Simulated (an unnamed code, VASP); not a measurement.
## CaF2 in two plane-wave programs

One calculation is typed for both programs; each brings its own data sets and cutoff. How far apart do they land?

Main program and level: unnamed code; plane waves, with VASP 6.6.1 beside it; relaxation of cell and atoms at LDA.

**1. The starting structure**

Symmetry: Fm-3m, No. 225, cubic system. Conventional cell: a = 5.337 Å, b = 5.337 Å, c = 5.337 Å, α = 90.00°, β = 90.00°, γ = 90.00°. Nearest to Ca lie 8 F at 2.31 Å. Nearest to F lie 4 Ca at 2.31 Å. Farther neighbours and most contacts between anions are not listed.

Structure file:

```xyz
3
Lattice="0.0000 2.6684 2.6684 2.6684 0.0000 2.6684 2.6684 2.6684 0.0000" Properties=species:S:1:pos:R:3 pbc="T T T"
Ca    2.6684    2.6684    2.6684
F     4.0025    4.0025    4.0025
F     1.3342    1.3342    1.3342
```

**2. VASP: relaxation of cell and atoms, LDA**

The relaxed volume is the usual yardstick between codes: its relative difference is about their pressure difference at one cell divided by the bulk modulus.

Lines of VASP's logs that name or quote its potential files are left out.

The input, INCAR:

```
SYSTEM = CaF2
PREC = Accurate
ENCUT = 560
EDIFF = 1E-07
NELM = 100
ISMEAR = 0
SIGMA = 0.03
LREAL = .FALSE.
ALGO = Normal
GGA = CA
NBANDS = 18
LORBIT = 11
LWAVE = .FALSE.
LCHARG = .FALSE.
KPAR = 4
IBRION = 2
NSW = 50
ISIF = 3
EDIFFG = -0.002
```

The input, POSCAR:

```
CaF2
1.0
    0.0000000000      2.6683636113      2.6683636113
    2.6683636113      0.0000000000      2.6683636113
    2.6683636113      2.6683636113      0.0000000000
Ca F
1 2
Direct
    0.5000000000      0.5000000000      0.5000000000
    0.7500000000      0.7500000000      0.7500000000
    0.2500000000      0.2500000000      0.2500000000
```

The input, KPOINTS:

```
Automatic mesh
0
Gamma
8 8 8
0 0 0
```

The projector-augmented-wave data sets are Ca_sv and F (LDA family, release 64).

On the command line:

```bash
$ mpirun -np 4 vasp_std
```

Numbers of over 12 decimals in the logs are rounded to 6 here.

The log of the run:

```text
[banner, memory and clock lines left out]
running    4 mpi-ranks, on    1 nodes
 distrk:  each k-point on    1 cores,    4 groups
 distr:  one band on    1 cores,    1 groups

 POSCAR found type information on POSCAR CaF
 POSCAR found :  2 types and       3 ions
 LDA part: xc-table for (Slater(with rela. corr.)+CA(PZ))
 , standard interpolation
 POSCAR, INCAR and KPOINTS ok, starting setup
 FFT: planning ... GRIDC
 FFT: planning ... GRID_SOFT
 FFT: planning ... GRID
 WAVECAR not read
 entering main loop
       N       E                     dE             d eps       ncg     rms          rms(c)
DAV:   1     0.222063263127E+03    0.22206E+03   -0.14417E+04  1044   0.144E+03
DAV:   2    -0.779376586922E+01   -0.22986E+03   -0.22470E+03  1260   0.381E+02
DAV:   3    -0.198553208418E+02   -0.12062E+02   -0.12025E+02  1442   0.898E+01
DAV:   4    -0.202839097906E+02   -0.42859E+00   -0.42836E+00  1530   0.103E+01
DAV:   5    -0.202878148485E+02   -0.39051E-02   -0.39049E-02  1322   0.967E-01    0.770E+00
DAV:   6    -0.190706955416E+02    0.12171E+01   -0.53185E+00  1064   0.165E+01    0.303E+00
DAV:   7    -0.190284975666E+02    0.42198E-01   -0.15665E-01  1214   0.374E+00    0.165E+00
DAV:   8    -0.190082128509E+02    0.20285E-01   -0.31497E-02  1290   0.197E+00    0.169E-01
DAV:   9    -0.190086412328E+02   -0.42838E-03   -0.42162E-03  1438   0.502E-01    0.112E-01
DAV:  10    -0.190087833848E+02   -0.14215E-03   -0.41704E-04  1174   0.173E-01    0.200E-02
DAV:  11    -0.190087891417E+02   -0.57569E-05   -0.23760E-05  1220   0.502E-02    0.966E-03
DAV:  12    -0.190087883183E+02    0.82340E-06   -0.89229E-06  1642   0.282E-02    0.312E-03
DAV:  13    -0.190087884070E+02   -0.88756E-07   -0.10839E-06  1156   0.108E-02    0.196E-03
DAV:  14    -0.190087883469E+02    0.60144E-07   -0.31280E-07  1052   0.416E-03
   1 F= -.19008788E+02 E0= -.19008788E+02  d E =-.190088E+02
 curvature:   0.00 expect dE= 0.000E+00 dE for cont linesearch  0.000E+00
 trial: gam= 0.00000 g(F)=  0.253E-48 g(S)=  0.279E-07 ort = 0.000E+00 (trialstep = 0.100E+01)
 search vector abs. value=  0.280E-07
 reached required accuracy - stopping structural energy minimisation
```

OUTCAR, selected parts (step 2):

```text
ion  position               nearest neighbor table
   1  0.500  0.500  0.500-   3 2.31   3 2.31   3 2.31   2 2.31   3 2.31   2 2.31   2 2.31   2 2.31

  LATTYP: Found a face centered cubic cell.
 ALAT       =     5.3367272226

 Subroutine GETGRP returns: Found 48 space group operations
 (whereof 48 operations were pure point group operations)

The static configuration has the point symmetry O_h .

 Found     29 irreducible k-points:

   k-points           NKPTS =     29   k-points in BZ     NKDIM =     29   number of bands    NBANDS=     18

   dimension x,y,z NGX =    30 NGY =   30 NGZ =   30
   dimension x,y,z NGXF=    60 NGYF=   60 NGZF=   60

   ENCUT  =  560.0 eV  41.16 Ry    6.42 a.u.   7.28  7.28  7.28*2*pi/ulx,y,z

   NELECT =      24.0000    total number of electrons

 k-points in reciprocal lattice and weights: Automatic mesh
   0.00000000  0.00000000  0.00000000       0.002
   0.12500000  0.00000000  0.00000000       0.016
   0.25000000  0.00000000  0.00000000       0.016
   0.37500000  0.00000000  0.00000000       0.016
   0.50000000  0.00000000  0.00000000       0.008
   0.12500000  0.12500000  0.00000000       0.012
   0.25000000  0.12500000  0.00000000       0.047
   0.37500000  0.12500000  0.00000000       0.047
   0.50000000  0.12500000  0.00000000       0.047
[...]
-0.37500000  0.50000000  0.12500000       0.023
  -0.25000000  0.50000000  0.25000000       0.012

 average (electrostatic) potential at core
       1 -44.9562       2 -76.5044       3 -76.5044

 E-fermi :  -0.7273

 k-point     1 :       0.0000    0.0000    0.0000
  band No.  band energies     occupation
    ...
      8      -3.3702      2.00000
      9      -3.3702      2.00000
     10      -1.2369      2.00000
     11      -1.2369      2.00000
     12      -1.2369      2.00000
     13       6.3533      0.00000
     14       8.3191      0.00000
     15       8.3191      0.00000
     16      10.7856      0.00000
     17      10.7856      0.00000
    ...

 k-point     2 :       0.1250    0.0000    0.0000
  band No.  band energies     occupation
    ...
      8      -3.2888      2.00000
      9      -3.2134      2.00000
     10      -1.4419      2.00000
     11      -1.3181      2.00000
     12      -1.3181      2.00000
     13       6.7718      0.00000
     14       8.3607      0.00000
     15       8.3607      0.00000
     16      10.6139      0.00000
     17      10.7356      0.00000
    ...

 k-point     3 :       0.2500    0.0000    0.0000
  band No.  band energies     occupation
    ...
      8      -3.0779      2.00000
      9      -2.8432      2.00000
     10      -1.8677      2.00000
     11      -1.5206      2.00000
     12      -1.5206      2.00000
     13       7.6952      0.00000
     14       8.4573      0.00000
     15       8.4573      0.00000
     16      10.3319      0.00000
     17      10.6162      0.00000
    ...

  Total        0.0007606      0.0007606      0.0007606      0.0000000      0.0000000      0.0000000
  in kB        0.0320720      0.0320720      0.0320720      0.0000000      0.0000000      0.0000000
  external PRESSURE =       0.0320720 kB  Pullay stress =       0.0000000 kB

  energy-cutoff  :      560.00
  volume of cell :       38.00
      direct lattice vectors                 reciprocal lattice vectors
     0.000000000  2.668363611  2.668363611    -0.187380759  0.187380759  0.187380759
     2.668363611  0.000000000  2.668363611     0.187380759 -0.187380759  0.187380759
     2.668363611  2.668363611  0.000000000     0.187380759  0.187380759 -0.187380759

 POSITION                                       TOTAL-FORCE (eV/Angst)
 -----------------------------------------------------------------------------------
      2.66836      2.66836      2.66836         0.000000      0.000000     -0.000000
      4.00255      4.00255      4.00255        -0.000000     -0.000000      0.000000
      1.33418      1.33418      1.33418         0.000000     -0.000000     -0.000000
 -----------------------------------------------------------------------------------
    total drift:                                0.000000     -0.000000      0.000000

  FREE ENERGIE OF THE ION-ELECTRON SYSTEM (eV)
  ---------------------------------------------------
  free  energy   TOTEN  =       -19.0087883469 eV

  energy  without entropy=      -19.0087883469  energy(sigma->0) =      -19.00878835

 reached required accuracy - stopping structural energy minimisation

 total charge
# of ion       s       p       d       tot
------------------------------------------
    1        2.026   5.873   0.258   8.158
    2        1.723   4.377   0.000   6.099
    3        1.723   4.377   0.000   6.099
--------------------------------------------------
tot          5.471  14.627   0.258  20.357

[... 3 further parts left out ...]
```

CONTCAR:

```
CaF2
   1.00000000000000
     0.0000000000000000    2.6683636113000002    2.6683636113000002
     2.6683636113000002    0.0000000000000000    2.6683636113000002
     2.6683636113000002    2.6683636113000002    0.0000000000000000
  Ca              F
     1     2
Direct
     0.5000000000000000    0.5000000000000000    0.5000000000000000
     0.7500000000000000    0.7500000000000000    0.7500000000000000
     0.2500000000000000    0.2500000000000000    0.2500000000000000
```

**3. The unnamed code: relaxation of cell and atoms, LDA**

The unnamed code runs on its default PAW (the set named soft_2) files.

The same cell, functional (in two slightly different forms), mesh and smearing now go to the unnamed code, which takes its cutoff from its data sets.

The input, input.yaml:

```yaml
crystal:
  lattice:
    - [0.0, 2.6683636113, 2.6683636113]
    - [2.6683636113, 0.0, 2.6683636113]
    - [2.6683636113, 2.6683636113, 0.0]
  atoms:
    - { symbol: Ca, position: [0.5, 0.5, 0.5] }
    - { symbol: F, position: [0.75, 0.75, 0.75] }
    - { symbol: F, position: [0.25, 0.25, 0.25] }
hamiltonian:
  xc: lda
  pseudopotentials: { kind: paw }
kpoints:
  mp_grid: { grid: [8, 8, 8] }
scf:
  occupations: { method: gaussian, width: 0.03 }
relax:
  f_tol: 0.01
  max_steps: 60
  cell: { stress_tol: 0.05 }
output:
  forces: true
  stress: true
  write_density: true
  write_potential: true
  elf: true
  volumetric_format: npy
```

On the command line:

```bash
$ dft run input.yaml --threads 4 --pin off --max-ram 9216MiB --backend cpu --events-out ev --progress --plain --runs-dir out
```

The log of the run:

```text
Engine: dft, aarch64-unknown-linux-gnu
Pseudopotentials: kind: paw
Pseudopotential: Ca, paw, valence charge 10, recommended cutoff 420 eV (normal), Ca.paw
Pseudopotential: F, paw, valence charge 7, recommended cutoff 420 eV (normal), F.paw
Functional definition: SPW92
  exchange = slater_x
  correlation = pw_c
Crystal: 3 atoms, lattice volume = 37.998 Å³
Basis set: ecut = 420 eV, 725 PW (Γ)
Bands: 16, of which v1, the nominal top of the filled ones, is band 12 counted from 1 (11 counted from 0)
Symmetry: 48 space group operations
Space group: Fm-3m (ITA 225), of the structure as read, at distance tolerance 3.4e-5 Å
k-points: 29 of 512
Non-local potential: Ca, projectors of the file, l = 0: 3, l = 1: 2, l = 2: 2
Non-local potential: F, projectors of the file, l = 0: 2, l = 1: 2, l = 2: 1
PAW form: soft (Blöchl's): semilocal exchange-correlation on the pseudo side does not see the compensation charge
PAW frozen core: Ca, regenerated for the run's functional, and the local potential with it (the file was generated under x = pbe(κ = 0.804, μ = 0.219515), c = pbe(β = 0.066725))
PAW frozen core: F, regenerated for the run's functional, and the local potential with it (the file was generated under x = pbe(κ = 0.804, μ = 0.219515), c = pbe(β = 0.066725))
PAW one-centre angular grid: Ca, 110 points (default); XC on 64 Gauss nodes
PAW one-centre angular grid: F, 110 points (default); XC on 64 Gauss nodes
Initial density: superposition of atomic densities (neutral atoms: chi_scale 0, normalization atom), corrected by the library's trained network
Initial wavefunctions: pseudopotential atomic-orbital guess
Functional: x = slater, c = lda
SCF iter   1: F=—  HF=-3366.688077 eV  |F-HF|=—  |Δ(HF+E_count)|=         —  Δρ=1.95e-2  dr2=1.03e-1  ethr=1.77e-3  ⟨swp⟩=6.4  Hψ=2847  notcnv=0
preconditioner: auto → none  [insulator: Δε(μ)=7.068 eV  Ē_g=18.351 eV  σ=0.030 eV  W_gap=1.00  n_scr=14 (ndim 8)  ℏωp=28.3 eV  f_vac=0.108  D(μ)=0.00/eV (n_scr^D=0)  ε∞_Penn≈3.4]
SCF iter   2: F=—  HF=-3366.661495 eV  |F-HF|=—  |Δ(HF+E_count)|=   2.66e-2  Δρ=1.01e-2  dr2=1.82e-2  ethr=4.29e-4  ⟨swp⟩=2.0  Hψ=1100  notcnv=0
SCF iter   3: F=—  HF=-3366.655603 eV  |F-HF|=—  |Δ(HF+E_count)|=   5.89e-3  Δρ=2.02e-3  dr2=8.00e-4  ethr=7.59e-5  ⟨swp⟩=2.0  Hψ=787  notcnv=0
SCF iter   4: F=—  HF=-3366.655362 eV  |F-HF|=—  |Δ(HF+E_count)|=   2.41e-4  Δρ=4.93e-4  dr2=2.51e-5  ethr=3.33e-6  ⟨swp⟩=2.8  Hψ=805  notcnv=0
SCF iter   5: F=—  HF=-3366.655353 eV  |F-HF|=—  |Δ(HF+E_count)|=   8.62e-6  Δρ=3.40e-5  dr2=1.73e-7  ethr=1.05e-7  ⟨swp⟩=2.1  Hψ=677  notcnv=0
SCF iter   6: F=-3366.655353 eV  HF=-3366.655353 eV  |F-HF|=3.46e-9  |Δ(HF+E_count)|=   7.03e-9  Δρ=3.92e-6  dr2=4.05e-9  ethr=4.17e-10  ⟨swp⟩=7.6  Hψ=2507  notcnv=0
SCF 1 converged in 6 iterations: F = -3366.655353 eV  dr2 = 4.05e-9
  greatest PAW one-centre occupation: 0.996 electrons in one spin orbital (limit 2), on the Ca atom at site 0 (counted from 0), in its partial waves of l = 0
relax step   1: F+E_penalty+E_count = -3366.65535292 eV  Δ(F+E_penalty+E_count) = +0.000e0 eV  max|allowed force component| = 9.445e-18 eV/Å  Δτ_max = 0.0000 Å  P = -0.608 GPa  Ω = 37.998 Å³  (6 SCF iters, dr2 threshold 1.00e-7 eV, accepted)
[...]
relax step   2: F+E_penalty+E_count = -3366.65672692 eV  Δ(F+E_penalty+E_count) = -1.374e-3 eV  max|allowed force component| = 2.564e-17 eV/Å  Δτ_max = 0.0000 Å  P = -0.093 GPa  Ω = 37.820 Å³  energy of the carried Pulay correction = +9.838e-4 eV  (4 SCF iters, dr2 threshold 3.00e-7 eV, accepted)
[...]
relax step   3: F+E_penalty+E_count = -3366.65691226 eV  Δ(F+E_penalty+E_count) = -1.853e-4 eV  max|allowed force component| = 4.472e-17 eV/Å  Δτ_max = 0.0000 Å  P = +0.001 GPa  Ω = 37.788 Å³  energy of the carried Pulay correction = +1.160e-3 eV  (4 SCF iters, dr2 threshold 2.15e-8 eV, accepted)
[...]
relax step   4: F+E_penalty+E_count = -3366.65596859 eV  Δ(F+E_penalty+E_count) = +9.437e-4 eV  max|allowed force component| = 3.855e-17 eV/Å  Δτ_max = 0.0000 Å  P = -0.055 GPa  Ω = 37.788 Å³  stress off target by 5.48e-2 GPa  SCF on the basis re-selected at this cell (its energy is not comparable with the rows above)  (5 SCF iters)
[...]
relax step   5: F+E_penalty+E_count = -3366.65607348 eV  Δ(F+E_penalty+E_count) = -1.049e-4 eV  max|allowed force component| = 4.857e-17 eV/Å  Δτ_max = 0.0000 Å  P = -0.003 GPa  Ω = 37.770 Å³  energy of the carried Pulay correction = +1.016e-4 eV  (4 SCF iters, dr2 threshold 7.51e-9 eV, accepted)
[...]
relax step   6: F+E_penalty+E_count = -3366.65607348 eV  Δ(F+E_penalty+E_count) = -2.115e-10 eV  max|allowed force component| = 4.395e-17 eV/Å  Δτ_max = 0.0000 Å  P = -0.005 GPa  Ω = 37.770 Å³  stress off target by 4.72e-3 GPa  SCF on the basis re-selected at this cell (its energy is not comparable with the rows above)  (5 SCF iters)
basis re-selected at this cell: Δ(F+E_penalty+E_count) = -2.115e-10 eV, ΔP = -0.002 GPa vs the last step (what re-selecting the basis moved, of the pressure what is left beyond the Pulay correction that the steps carried, after the strain that the cell walked since its last selection, with what the two solves' SCF thresholds leave and, on support functions, any second-order correction that the steps lacked; it is no  [...]
SCF converged after 5 iterations
Free energy (F): -3366.656073 eV
Harris-Foulkes:  -3366.656073 eV  (|F-HF|=4.55e-12)
Internal energy: -3366.656073 eV  (E = F + TS)
E sigma→0 (E₀):  -3366.656073 eV
Fermi energy:    7.344779 eV
--- Per-component energies (eV) ---
  E_band       = -173.912267
  E_kinetic    = 691.833040
  E_local      = -1725.572916  (includes V_loc(G=0)·N_el)
  E_nonlocal   = 218.438323
  E_hartree    = 608.371298
  E_xc         = -293.504425
  E_vxc        = -374.962453  (∫ρ·V_xc dr)
  E_paw        = -1191.637595  (= ΣΔE_a)
  E_vpaw       = -200.394976  (= ΣTr[D̂ρ^β])
  E_aug_tail   = 0.004083  (compensation charges beyond the density's cutoff)
  E_ewald      = -1675.097551
  E_core_change = 0.509669  (= ΣΔE_core)
  E_smearing   = -0.000000  (= −TS)
  E_closure    = 0.000000  (closes the sum)
  Σ components = -3366.656073   (vs F -3366.656073, Δ=0.00e0)
--- Forces (eV/Å), atoms counted from 1 ---
  atom   1  Ca     0.00000000     0.00000000    -0.00000000
  atom   2  F     -0.00000000     0.00000000     0.00000000
  atom   3  F      0.00000000    -0.00000000    -0.00000000
  max |Σ_I F_I| component: 8.10e-18 eV/Å
--- Stress (GPa, compression-positive) ---
       -0.004722      -0.000000      -0.000000
       -0.000000      -0.004722      -0.000000
       -0.000000      -0.000000      -0.004722
  P = ⅓ Tr σ = -0.0047 GPa (-0.047 kbar)
--- Band table (eV; the first three rows and the last of 29) ---
  k-point 0: bands = [... 8 lower, 1.2407, 3.3831, 3.3831, 3.3831, 11.0353, 12.9775, 12.9775, 15.4572]
  k-point 1: bands = [... 8 lower, 1.3986, 3.1779, 3.3011, 3.3011, 11.4536, 13.0193, 13.0193, 15.2852]
  k-point 2: bands = [... 8 lower, 1.7693, 2.7512, 3.0975, 3.0975, 12.3751, 13.1162, 13.1162, 15.0035]
  k-point 28: bands = [... 8 lower, 2.5118, 2.5118, 3.3306, 3.5511, 12.0942, 13.6736, 13.9753, 13.9753]
--- Relaxed structure (4 steps of the walk, 4 accepted, 2 SCFs on fresh bases) ---
  F+E_penalty+E_count = -3366.65607348 eV   max|allowed force component| = 4.395e-17 eV/Å   (the final SCF, on the basis selected at the relaxed cell)
  cell:  # Å, volume = 37.7698 Å³
    - [0, 2.663003, 2.663003]
    - [2.663003, 0, 2.663003]
    - [2.663003, 2.663003, 0]
  atoms:
    - { symbol: Ca, position: [0.500000, 0.500000, 0.500000] }
    - { symbol: F, position: [0.750000, 0.750000, 0.750000] }
    - { symbol: F, position: [0.250000, 0.250000, 0.250000] }
```

Wall time 2.2 s (4 threads of Arm Neoverse V1, shared host); peak memory 0.3 GiB.

**4. Comparison**

Known differences besides the PAW data sets themselves: the two LDA forms differ slightly; both relaxations stop at a tolerance, which leaves soft axes loose, and VASP keeps its plane-wave basis; the cutoff is 420 eV in the unnamed code and 560 eV in VASP; the unnamed code makes its cores anew for this functional, VASP keeps those of its LDA data sets; the unnamed code adds a Pulay correction to the stress that steers its cell, VASP none. Total energies have different zeros and are not compared.

Compared:

```
                                         quantity  unnamed  VASP  difference
                                      volume (Å³)   37.77  38.00     -0.60 %
edge a after relaxation, in the typed setting (Å)   3.766  3.774     -0.20 %
```

The walks stopped with 0.00 GPa left in the unnamed code and 0.00 GPa in VASP; each walk ends within a tolerance, so the volume difference is uncertain by about these residues over the bulk modulus, most in soft cells.

**5. Outcome**

| Quantity | Value |
| --- | --- |
| difference in volume (relaxation of cell and atoms, LDA) | -0.60 % |

The difference in volume is -0.60 % (relaxation of cell and atoms, LDA), within the 1.2 % picked in this series as the mark of a large difference, as far as the stopping tolerances let one tell. Differences of this kind measure data sets and numerical settings, not the functional's error against experiment.

[Lines on the potential files, build, host, timing and source positions are cut from VASP's logs without a mark.]

[Logs are printed without paths, hosts, clocks, repeated set-up lines and the standing remarks that a program may print on its own settings, such as how far it seeks lower states.]

[Hosts, paths, dates, database ids (printed as entryN), source tags and the programs' standing remarks are cut or masked in the printed files.]
